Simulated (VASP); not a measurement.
## TlS: equation of state with PBE

Crystal: TlS.

```
Tl S
1.0
     3.59564    0.00000    0.00000
     0.00000    3.59564    0.00000
     0.00000    0.00000    3.59564
Tl S
1 1
Direct
  0.50000 0.50000 0.50000
  0.00000 0.00000 0.00000
```

The cell comes from a database or a generator and needn't be the stable form of this composition.

```yaml
Program: VASP 6.6.1
Task: equation of state
Functional: PBE
Potentials_or_basis: VASP PAW PBE potentials, release 64 (Tl_d, S)
Cutoff: 520 eV
k_mesh: 7 × 7 × 7
Occupations: fermi-dirac, width 0.05 eV
Spin: no spin polarisation
Further_INCAR_settings: ALGO = Normal; EDIFF = 1e-07; NBANDS = 16
```

```
Equilibrium volume                      : 23.36 Å³/atom
Bulk modulus                            : 45 GPa
Pressure derivative of the bulk modulus : 5.1
```

Energy against volume, from the lowest point:
```
volume (Å³/atom)  energy (meV/atom)
          21.849              15.57
          22.314               7.12
          22.778               2.08
          23.243               0.00
          23.708               0.61
          24.173               3.59
          24.638               8.61
```

All runs of the series together: 55 s on 1 thread of Intel(R) Xeon(R) 6975P-C (Granite Rapids), with other jobs on the host.

Spin-orbit coupling is left out, which matters for the levels of Tl.
